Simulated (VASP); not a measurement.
# Au4C in VASP: further runs, part 2 of 2

VASP 6.6.1. The steps go on from the part before.

### 3 Single point, PBEsol

The input, INCAR:

```
  ALGO = Normal
  DIPOL = 0.5 0.5 0.500
  EDIFF = 1E-7
  ENCUT = 520
  GGA = PS
  IDIPOL = 3
  ISIF = 2
  ISMEAR = 0
  LASPH = True
  LCHARG = False
  LDIPOL = True
  LREAL = False
  LWAVE = False
  NBANDS = 32
  NELM = 80
  PREC = Accurate
  SIGMA = 0.1
```

The input, KPOINTS:

```
k-points
0
Gamma
  12 12 1
```

The input, POSCAR:

```
Au4C
1.0
    2.8651901233      0.0000000000      0.0000000000
   -1.4325950616      2.4813274334      0.0000000000
    0.0000000000      0.0000000000     26.1858669935
Au C
4 1
Direct
    0.3333333333      0.6666666667      0.3246025806
    0.6666666667      0.3333333333      0.4160751676
    0.3333333333      0.6666666667      0.5093764932
    0.6666666667      0.3333333333      0.6011066250
    0.0000000000      0.0000000000      0.6504477870
```

Potentials or basis: VASP PAW PBE potentials, release 64 (Au, C).

Started as:

```sh
$ cat potpaw_PBE.64/Au/POTCAR potpaw_PBE.64/C/POTCAR > POTCAR
$ mpirun -np 1 vasp_std > vasp.out
```

OUTCAR:

```text
EDIFF = 1E-7
   ENCUT = 520
   GGA = PS
   ISIF = 2
   ISMEAR = 0
   LASPH = True
   LREAL = False
   NELM = 80
   PREC = Accurate

 ion  position               nearest neighbor table
   1  0.333  0.667  0.325-   2 2.91   2 2.91   2 2.91
   2  0.667  0.333  0.416-   1 2.91   1 2.91   1 2.91   3 2.95   3 2.95   3 2.95
   3  0.333  0.667  0.509-   4 2.92   4 2.92   4 2.92   2 2.95   2 2.95   2 2.95
   4  0.667  0.333  0.601-   5 2.10   5 2.10   5 2.10   3 2.92   3 2.92   3 2.92
   5  0.000  0.000  0.650-   4 2.10   4 2.10   4 2.10

[... 868 lines left out ...]
  -------------------------------------------------------------------------------------
  Total        2.1760362      2.1760362      0.5033795      0.0000000      0.0000000      0.0000000
  in kB       18.7271730     18.7271730      4.3321316      0.0000000      0.0000000      0.0000000
  external PRESSURE =      13.9288258 kB  Pullay stress =       0.0000000 kB

 VOLUME and BASIS-vectors are now :
 -----------------------------------------------------------------------------
  energy-cutoff  :      520.00
  volume of cell :      186.17
      direct lattice vectors                 reciprocal lattice vectors
     2.865190123  0.000000000  0.000000000     0.349016979  0.201505047  0.000000000
    -1.432595062  2.481327433  0.000000000     0.000000000  0.403010093  0.000000000
     0.000000000  0.000000000 26.185866993     0.000000000  0.000000000  0.038188539

 POSITION                                       TOTAL-FORCE (eV/Angst)
 -----------------------------------------------------------------------------------
     -0.00000      1.65422      8.50000         0.000000     -0.000000     -0.226420
      1.43260      0.82711     10.89529        -0.000000     -0.000000      0.234077
     -0.00000      1.65422     13.33847        -0.000000      0.000000      0.003012
      1.43260      0.82711     15.74050         0.000000      0.000000     -0.057474
      0.00000      0.00000     17.03254        -0.000000      0.000000      0.046805
 -----------------------------------------------------------------------------------
    total drift:                                0.000000     -0.000000     -0.000116

  FREE ENERGIE OF THE ION-ELECTRON SYSTEM (eV)
  ---------------------------------------------------
  free  energy   TOTEN  =       -19.9873818141 eV

  energy  without entropy=      -19.9728033156  energy(sigma->0) =      -19.98009256

 vacuum level on the upper side and lower side of the slab         6.847         5.298
```

OSZICAR:

```text
N       E                     dE             d eps       ncg     rms          rms(c)
DAV:   1     0.315926147803E+03    0.31593E+03   -0.21736E+04  1216   0.129E+03
DAV:   2    -0.973501073775E+01   -0.32566E+03   -0.30215E+03  1496   0.273E+02
DAV:   3    -0.237687158971E+02   -0.14034E+02   -0.13411E+02  1512   0.551E+01
[... 13 lines left out ...]
DAV:  67    -0.199873809209E+02   -0.82643E-06   -0.23161E-07   920   0.339E-03    0.799E-04
DAV:  68    -0.199873813193E+02   -0.39839E-06   -0.52889E-08   872   0.123E-03    0.492E-04
DAV:  69    -0.199873815101E+02   -0.19079E-06   -0.78401E-09   856   0.520E-04    0.261E-04
DAV:  70    -0.199873817371E+02   -0.22702E-06   -0.10466E-08   840   0.513E-04    0.132E-04
DAV:  71    -0.199873818141E+02   -0.76988E-07   -0.27696E-09   888   0.401E-04
   1 F= -.19987382E+02 E0= -.19980093E+02  d E =-.145785E-01
```

stdout:

```text
POSCAR found type information on POSCAR AuC
 POSCAR found :  2 types and       5 ions
 scaLAPACK will be used
 -----------------------------------------------------------------------------
|                                                                             |
|                                                                             |
|     You enforced a specific xc type in the INCAR file but a different       |
|     I HOPE YOU KNOW WHAT YOU ARE DOING!                                     |
|                                                                             |
 -----------------------------------------------------------------------------

 LDA part: xc-table for (Slater+PW92), standard interpolation
 POSCAR, INCAR and KPOINTS ok, starting setup
 FFT: planning ... GRIDC
 FFT: planning ... GRID_SOFT
 FFT: planning ... GRID
 WAVECAR not read
 entering main loop
```

Run time: 8.3 min. Hardware: 1 thread of Intel Xeon 6975P-C, shared host; peak memory 0.38 GiB.

What came out:

```yaml
Free_energy: -19.9874 eV
Largest_force: 0.234 eV/Å
Band_gap_on_the_k_mesh: zero (band 24 reaches 1.87 eV, above the bottom of band 25 at -0.89 eV)
```

Forces in eV/Å, atoms in the order of the input:
```
Au   0.000  0.000 -0.226
Au   0.000  0.000  0.234
Au   0.000  0.000  0.003
Au   0.000  0.000 -0.057
C    0.000  0.000  0.047
```

Caveat: the PAW data sets were made with another functional, which shifts forces and pressure a little; spin-orbit coupling is left out, which moves the levels of the heavy elements.

### 4 Single point, PBEsol

The input, INCAR:

```
  PREC = Accurate
  ENCUT = 520
  EDIFF = 1E-6
  ISMEAR = 0
  SIGMA = 0.1
  LREAL = F
  LASPH = T
  NELM = 80
  ALGO = Normal
  ISIF = 2
  LWAVE = F
  LCHARG = T
  LDIPOL = T
  IDIPOL = 3
  DIPOL = 0.5 0.5 0.500
  GGA = PS
  LELF = T
  LVHAR = T
  LVACPOTAV = T
  NBANDS = 32
```

The input, KPOINTS:

```
regular mesh
0
Gamma
  12 12 1
```

The input, POSCAR:

```
Au4C
1.0
    2.8651901233      0.0000000000      0.0000000000
   -1.4325950616      2.4813274334      0.0000000000
    0.0000000000      0.0000000000     26.1858669935
Au C
4 1
Direct
    0.3333333333      0.6666666667      0.3246025806
    0.6666666667      0.3333333333      0.4160751676
    0.3394675211      0.6605324789      0.5092718107
    0.6720177431      0.3279822569      0.6009456112
    0.0052691430     -0.0052691430      0.6503645342
```

Started as:

```sh
$ cat potpaw_PBE.64/Au/POTCAR potpaw_PBE.64/C/POTCAR > POTCAR
$ mpirun -np 1 vasp_std > vasp.out
```

Run time: 17 min. Hardware: 1 thread of Intel Xeon 6975P-C, shared host; peak memory 0.46 GiB.

Results (log left out):

```
Free energy            : -19.9874 eV
Largest force          : 0.226 eV/Å
Band gap on the k mesh : zero (band 24 reaches 1.87 eV, above the bottom of band 25 at -0.89 eV)
```

Forces in eV/Å, atoms in the order of the input:
```
Au   0.001 -0.001 -0.226
Au   0.005 -0.003  0.224
Au  -0.009  0.005  0.007
Au   0.000  0.000 -0.038
C    0.002 -0.001  0.032
```

Levels at points of the mesh, in eV from the Fermi level:
| k point | band 20 | band 21 | band 22 | band 23 | band 24 | band 25 | band 26 | band 27 | band 28 | band 29 |
| --- | --- | --- | --- | --- | --- | --- | --- | --- | --- | --- |
| (0.00, 0.00, 0.00) | -3.13 | -2.58 | -2.57 | -2.17 | -2.16 | -0.90 | -0.05 | 3.35 | 3.35 | 4.25 |
| (0.50, 0.00, 0.00) | -1.86 | -1.68 | -1.50 | -0.23 | 0.06 | 0.72 | 1.44 | 2.26 | 3.71 | 4.07 |
| (0.50, 0.50, 0.00) | -1.86 | -1.67 | -1.50 | -0.23 | 0.08 | 0.69 | 1.42 | 2.26 | 3.71 | 4.09 |

Caveat: the PAW data sets were made with another functional, which shifts forces and pressure a little; spin-orbit coupling is left out, which moves the levels of the heavy elements.
